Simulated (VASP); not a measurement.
# RbCuF3 (Pm-3m) in VASP: single point with r2SCAN

Aim: the single point of RbCuF3 with r2SCAN.

All numbers are computed with VASP 6.6.1; they aren't measurements. Logs are shortened: lines on timing, memory, paths and dates and some standing lists are left out, and cuts for length are marked.

## Step 1: Starting point

It takes space group Pm-3m (No. 221, cubic). Conventional cell: a = 4.070 Å, b = 4.070 Å, c = 4.070 Å, α = 90.00°, β = 90.00°, γ = 90.00°. Around Rb (site symmetry m-3m) lie 12 F at 2.88 Å. Cu (site symmetry m-3m) is surrounded by 6 F at 2.03 Å. F (site symmetry 4/mmm) has 2 Cu at 2.03 Å as nearest neighbours.

The cell comes from a database or a generator and needn't be the stable form of this composition.

## Step 2: Single point, r2SCAN

Contents of POSCAR:

```
RbCuF3
1.0
    4.0699947400      0.0000000000      0.0000000000
    0.0000000000      4.0699947400      0.0000000000
    0.0000000000      0.0000000000      4.0699947400
Rb Cu F
1 1 3
Direct
    0.5000000000      0.5000000000      0.5000000000
    0.0000000000      0.0000000000      0.0000000000
    0.5000000000      0.0000000000      0.0000000000
    0.0000000000      0.0000000000      0.5000000000
    0.0000000000      0.5000000000      0.0000000000
```

Contents of INCAR.step1:

```
PREC = Accurate ; ENCUT = 520
ISMEAR = -1 ; SIGMA = 0.05
LREAL = F ; LASPH = T
NELM = 100 ; NBANDS = 28
GGA = PE ; ALGO = Normal
EDIFF = 1E-4 ; LWAVE = T
LCHARG = F
```

Contents of INCAR.step2:

```
PREC = Accurate ; ENCUT = 520
EDIFF = 1E-7 ; ISMEAR = -1
SIGMA = 0.05 ; LREAL = F
LASPH = T ; NELM = 100
ALGO = Normal ; ISIF = 2
LWAVE = F ; LCHARG = F
METAGGA = R2SCAN ; LMIXTAU = T
NBANDS = 28 ; ISTART = 1
```

Contents of KPOINTS:

```
Automatic mesh
0
Gamma
  5 5 5
```

Potentials or basis: VASP PAW PBE potentials, release 64 (Rb_sv, Cu, F).

Launch:

```
$ cat potpaw_PBE.64/Rb_sv/POTCAR potpaw_PBE.64/Cu/POTCAR potpaw_PBE.64/F/POTCAR > POTCAR
$ cp INCAR.step1 INCAR
$ mpirun -np 1 vasp_std > vasp.out
$ cp INCAR.step2 INCAR
$ mpirun -np 1 vasp_std > vasp.out
```

OUTCAR:

```text
PREC = Accurate
   ENCUT = 520
   EDIFF = 1E-7
   ISMEAR = -1
   LREAL = F
   LASPH = T
   NELM = 100
   ISIF = 2
   METAGGA = R2SCAN
   ISTART = 1

 ion  position               nearest neighbor table
   1  0.500  0.500  0.500-   3 2.88   4 2.88   5 2.88   3 2.88   5 2.88   3 2.88   4 2.88   3 2.88
                             4 2.88   5 2.88   5 2.88   4 2.88   2 3.52   2 3.52   2 3.52   2 3.52
   2  0.000  0.000  0.000-   3 2.03   4 2.03   5 2.03   4 2.03   5 2.03   3 2.03   1 3.52   1 3.52
                             1 3.52   1 3.52   1 3.52   1 3.52   1 3.52   1 3.52
   3  0.500  0.000  0.000-   2 2.03   2 2.03   1 2.88   1 2.88   1 2.88   1 2.88
   4  0.000  0.000  0.500-   2 2.03   2 2.03   1 2.88   1 2.88   1 2.88   1 2.88
   5  0.000  0.500  0.000-   2 2.03   2 2.03   1 2.88   1 2.88   1 2.88   1 2.88

  LATTYP: Found a simple cubic cell.
 ALAT       =     4.0699947400

  Lattice vectors:

 A1 = (   4.0699947400,   0.0000000000,   0.0000000000)
 A2 = (   0.0000000000,   4.0699947400,   0.0000000000)
 A3 = (   0.0000000000,   0.0000000000,   4.0699947400)

Analysis of symmetry for initial positions (statically):
=====================================================================
 Subroutine PRICEL returns:
 Original cell was already a primitive cell.

 Routine SETGRP: Setting up the symmetry group for a
 simple cubic supercell.

 Subroutine GETGRP returns: Found 48 space group operations
 (whereof 48 operations were pure point group operations)
 out of a pool of 48 trial point group operations.

The static configuration has the point symmetry O_h .

Analysis of symmetry for dynamics (positions and initial velocities):
=====================================================================
 Subroutine PRICEL returns:
 Original cell was already a primitive cell.

 Routine SETGRP: Setting up the symmetry group for a
 simple cubic supercell.

 Subroutine GETGRP returns: Found 48 space group operations
 (whereof 48 operations were pure point group operations)
 out of a pool of 48 trial point group operations.

The dynamic configuration has the point symmetry O_h .

 Subroutine INISYM returns: Found 48 space group operations
 (whereof 48 operations are pure point group operations),
 and found     1 'primitive' translations

----------------------------------------------------------------------------------------

                                     Primitive cell

  volume of cell :      67.4189

  direct lattice vectors                    reciprocal lattice vectors
     4.069994740  0.000000000  0.000000000     0.245700563  0.000000000  0.000000000
     0.000000000  4.069994740  0.000000000     0.000000000  0.245700563  0.000000000
     0.000000000  0.000000000  4.069994740     0.000000000  0.000000000  0.245700563

  length of vectors
     4.069994740  4.069994740  4.069994740     0.245700563  0.245700563  0.245700563

  position of ions in fractional coordinates (direct lattice)
     0.500000000  0.500000000  0.500000000
     0.000000000  0.000000000  0.000000000
     0.500000000  0.000000000  0.000000000
     0.000000000  0.000000000  0.500000000
     0.000000000  0.500000000  0.000000000

  ion indices of the primitive-cell ions
   primitive index   ion index
                 1           1
                 2           2
                 3           3
                 4           4
                 5           5

----------------------------------------------------------------------------------------

 KPOINTS: Automatic mesh

Automatic generation of k-mesh.
 Grid dimensions read from file:
 generate k-points for:    5    5    5

 Generating k-lattice:

  Cartesian coordinates                     Fractional coordinates (reciprocal lattice)
     0.049140113  0.000000000  0.000000000     0.200000000  0.000000000  0.000000000
     0.000000000  0.049140113  0.000000000     0.000000000  0.200000000  0.000000000
     0.000000000  0.000000000  0.049140113     0.000000000  0.000000000  0.200000000

  Length of vectors
     0.049140113  0.049140113  0.049140113

  Shift w.r.t. Gamma in fractional coordinates (k-lattice)
     0.000000000  0.000000000  0.000000000

 Subroutine IBZKPT returns following result:
 ===========================================

 Found     10 irreducible k-points:

 Following reciprocal coordinates:
            Coordinates               Weight
  0.000000  0.000000  0.000000      1.000000
  0.200000  0.000000  0.000000      6.000000
  0.400000  0.000000  0.000000      6.000000
  0.200000  0.200000  0.000000     12.000000
  0.400000  0.200000  0.000000     24.000000
  0.400000  0.400000  0.000000     12.000000
  0.200000  0.200000  0.200000      8.000000
  0.400000  0.200000  0.200000     24.000000
  0.400000  0.400000  0.200000     24.000000
  0.400000  0.400000  0.400000      8.000000
   k-points           NKPTS =     10   k-points in BZ     NKDIM =     10   number of bands    NBANDS=     28
   number of dos      NEDOS =    301   number of ions     NIONS =      5
   total plane-waves  NPLWV =  27000
   dimension x,y,z NGX =    30 NGY =   30 NGZ =   30
   dimension x,y,z NGXF=    60 NGYF=   60 NGZF=   60
   ions per type =               1   1   3
   NGX,Y,Z   is equivalent  to a cutoff of  12.25, 12.25, 12.25 a.u.
   NGXF,Y,Z  is equivalent  to a cutoff of  24.51, 24.51, 24.51 a.u.
 SYSTEM =  unknown system
   PREC   = accura    normal or accurate (medium, high low for compatibility)
   ISTART =      1    job   : 0-new  1-cont  2-samecut
   ICHARG =      0    charge: 1-file 2-atom 10-const
   ISPIN  =      1    spin polarized calculation?
   LNONCOLLINEAR =      F non collinear calculations
   LSORBIT =      F    spin-orbit coupling
   LASPH  =      T    aspherical Exc in radial PAW
   ENCUT  =  520.0 eV  38.22 Ry    6.18 a.u.   7.57  7.57  7.57*2*pi/ulx,y,z
   NELM   =    100;   NELMIN=  2; NELMDL=  0     # of ELM steps
   EDIFF  = 0.1E-06   stopping-criterion for ELM
   LREAL  =      F    real-space projection
   EDIFFG = 0.1E-05   stopping-criterion for IOM
   NSW    =      0    number of steps for IOM
   IBRION =     -1    ionic relax: 0-MD 1-quasi-New 2-CG
   NFREE  =      0    steps in history (QN), initial steepest desc. (CG)
   ISIF   =      2    stress and relaxation
   ISYM   =      2    0-nonsym 1-usesym 2-fastsym
   POTIM  = 0.5000    time-step for ionic-motion
   TEBEG  =    0.0;   TEEND  =   0.0 temperature during run
   PSTRESS=    0.0 pullay stress
   NELECT =      41.0000    total number of electrons
   NUPDOWN=      -1.0000    fix difference up-down
   EMIN   =  10.00;   EMAX   =-10.00  energy-range for DOS
   EFERMI =   0.00;   METHOD = LEGACY
   ISMEAR =    -1;   SIGMA  =   0.05  broadening in eV -4-tet -1-fermi 0-gaus
   EFERMI_NEDOS =   21; number of points for ismear=-14 and -15
   IALGO  =     38    algorithm
   IMIX   =      4    mixing-type and parameters
     AMIX     =   0.40;   BMIX     =  1.00
     AMIX_MAG =   1.60;   BMIX_MAG =  1.00
  volume/ion in A,a.u.               =      13.48        90.99
  Fermi-wavevector in a.u.,A,eV,Ry     =   1.386997  2.621045 26.174363  1.923761
  Thomas-Fermi vector in A             =   2.511260
   LORBIT       =      0    0 simple, 1 ext, 2 COOP (PROOUT), +10 PAW based schemes
   METAGGA = R2SCAN    functional components
   LHFCALC =     F    Hartree Fock is set to
   AEXX    =    0.0000 exact exchange contribution
   IVDW    =     0    specifies the selected vdW correction
   LEPSILON=     F    determine dielectric tensor
   LRPA    =     F    only Hartree local field effects (RPA)
 non-spin polarized calculation
  energy-cutoff  :      520.00
  volume of cell :       67.42
 maximum number of plane-waves:      1839
 NGX is ok and might be reduce to    30
   NGX = 15   NGY = 15   NGZ = 15

 number of electron      40.9999939 magnetization

 Free energy of the ion-electron system (eV)
  ---------------------------------------------------
  ext. energy  EPLUGINS =         0.00000000
  ---------------------------------------------------
  free energy    TOTEN  =       -45.60857820 eV

  energy without entropy =      -45.59142702  energy(sigma->0) =      -45.60000261

 E-fermi :   0.8434     XC(G=0): -10.7175

 val. band max:        0.8186231932   @ k =   0.4000   0.2000   0.2000
 cond. band min:       1.2888505950   @ k =   0.4000   0.4000   0.4000
 fundamental gap:      0.4702274018
 Fermi energy:         0.8434305946

 k-point     1 :       0.0000    0.0000    0.0000
  band No.  band energies     occupation
      1     -24.4768      2.00000
      2     -22.8570      2.00000
      3     -22.5400      2.00000
      4     -22.5400      2.00000
      5      -7.9831      2.00000
      6      -7.9831      2.00000
[... 20 lines left out ...]
     27      12.1444      0.00000
     28      12.1444      0.00000

 k-point     2 :       0.2000    0.0000    0.0000
  band No.  band energies     occupation
      1     -24.4206      2.00000
      2     -22.8752      2.00000
      3     -22.5705      2.00000
      4     -22.5376      2.00000
      5      -7.9640      2.00000
      6      -7.9253      2.00000
[... 20 lines left out ...]
     27      12.1143      0.00000
     28      12.2771      0.00000

 k-point     3 :       0.4000    0.0000    0.0000
  band No.  band energies     occupation
      1     -24.3190      2.00000
      2     -22.9367      2.00000
      3     -22.5988      2.00000
      4     -22.5339      2.00000
      5      -7.9304      2.00000
      6      -7.8257      2.00000
[... 20 lines left out ...]
     27      12.5255      0.00000
     28      12.9616      0.00000

 k-point     4 :       0.2000    0.2000    0.0000
  band No.  band energies     occupation
      1     -24.3722      2.00000
      2     -22.8739      2.00000
      3     -22.5907      2.00000
      4     -22.5528      2.00000
      5      -8.0239      2.00000
      6      -7.8731      2.00000
[... 20 lines left out ...]
     27      12.1900      0.00000
     28      12.3103      0.00000

 k-point     5 :       0.4000    0.2000    0.0000
  band No.  band energies     occupation
      1     -24.2864      2.00000
      2     -22.8942      2.00000
      3     -22.6256      2.00000
      4     -22.5600      2.00000
      5      -8.0138      2.00000
      6      -7.9013      2.00000
[... 20 lines left out ...]
     27      12.5287      0.00000
     28      13.1003      0.00000

 k-point     6 :       0.4000    0.4000    0.0000
  band No.  band energies     occupation
      1     -24.2305      2.00000
      2     -22.8036      2.00000
      3     -22.6714      2.00000
      4     -22.6234      2.00000
      5      -8.1081      2.00000
      6      -8.0534      2.00000
[... 20 lines left out ...]
     27      12.5509      0.00000
     28      13.3470      0.00000

 k-point     7 :       0.2000    0.2000    0.2000
  band No.  band energies     occupation
      1     -24.3313      2.00000
      2     -22.8635      2.00000
      3     -22.5874      2.00000
      4     -22.5874      2.00000
      5      -8.0247      2.00000
      6      -8.0247      2.00000
[... 20 lines left out ...]
     27      11.8914      0.00000
     28      12.5842      0.00000

 k-point     8 :       0.4000    0.2000    0.2000
  band No.  band energies     occupation
      1     -24.2604      2.00000
      2     -22.8562      2.00000
      3     -22.6387      2.00000
      4     -22.5825      2.00000
      5      -8.0796      2.00000
      6      -8.0271      2.00000
[... 20 lines left out ...]
     27      12.7307      0.00000
     28      13.0965      0.00000

 k-point     9 :       0.4000    0.4000    0.2000
  band No.  band energies     occupation
      1     -24.2166      2.00000
      2     -22.7757      2.00000
      3     -22.6667      2.00000
      4     -22.6323      2.00000
      5      -8.1967      2.00000
      6      -8.1665      2.00000
[... 20 lines left out ...]
     27      13.1166      0.00000
     28      13.1453      0.00000

 k-point    10 :       0.4000    0.4000    0.4000
  band No.  band energies     occupation
      1     -24.1939      2.00000
      2     -22.7178      2.00000
      3     -22.6594      2.00000
      4     -22.6594      2.00000
      5      -8.3330      2.00000
      6      -8.3330      2.00000
[... 20 lines left out ...]
     27      13.2790      0.00000
     28      13.4943      0.00000

------------------------ aborting loop because EDIFF is reached ----------------------------------------

  FORCE on cell =-STRESS in cart. coord.  units (eV):
  Direction    XX          YY          ZZ          XY          YZ          ZX
  --------------------------------------------------------------------------------------
  -------------------------------------------------------------------------------------
  Total       -0.0649202     -0.0649202     -0.0649202      0.0000000     -0.0000000      0.0000000
  in kB       -1.5427983     -1.5427983     -1.5427983      0.0000000     -0.0000000      0.0000000
  external PRESSURE =      -1.5427983 kB  Pullay stress =       0.0000000 kB

 VOLUME and BASIS-vectors are now :
 -----------------------------------------------------------------------------
  energy-cutoff  :      520.00
  volume of cell :       67.42
      direct lattice vectors                 reciprocal lattice vectors
     4.069994740  0.000000000  0.000000000     0.245700563  0.000000000  0.000000000
     0.000000000  4.069994740  0.000000000     0.000000000  0.245700563  0.000000000
     0.000000000  0.000000000  4.069994740     0.000000000  0.000000000  0.245700563

 POSITION                                       TOTAL-FORCE (eV/Angst)
 -----------------------------------------------------------------------------------
      2.03500      2.03500      2.03500         0.000000      0.000000      0.000000
      0.00000      0.00000      0.00000         0.000000      0.000000      0.000000
      2.03500      0.00000      0.00000         0.000000      0.000000      0.000000
      0.00000      0.00000      2.03500         0.000000      0.000000      0.000000
      0.00000      2.03500      0.00000         0.000000      0.000000      0.000000
 -----------------------------------------------------------------------------------
    total drift:                               -0.000000     -0.000000      0.000000

  FREE ENERGIE OF THE ION-ELECTRON SYSTEM (eV)
  ---------------------------------------------------
  free  energy   TOTEN  =       -45.6085782013 eV

  energy  without entropy=      -45.5914270153  energy(sigma->0) =      -45.60000261
```

Run time: 62 s. Hardware: 1 thread of AMD EPYC 7R43 (Zen 3), shared host; peak memory 0.14 GiB.

What came out:

- Free energy: -45.6086 eV
- Pressure: -0.2 GPa
- Band gap on the k mesh: none (metal or under the smearing width)

Caveat: the PAW data sets were made with another functional, which shifts forces and pressure a little; an odd number of electrons without spin polarisation forces a metal; a magnetic or distorted state may lie lower; the run has no spin polarisation; semilocal functionals often make such compounds metallic where correlation or magnetic order opens a gap, which also shifts bond lengths. With open d or f shells a metallic result of r2SCAN can be an artefact of self-interaction; +U or a hybrid may open a gap.
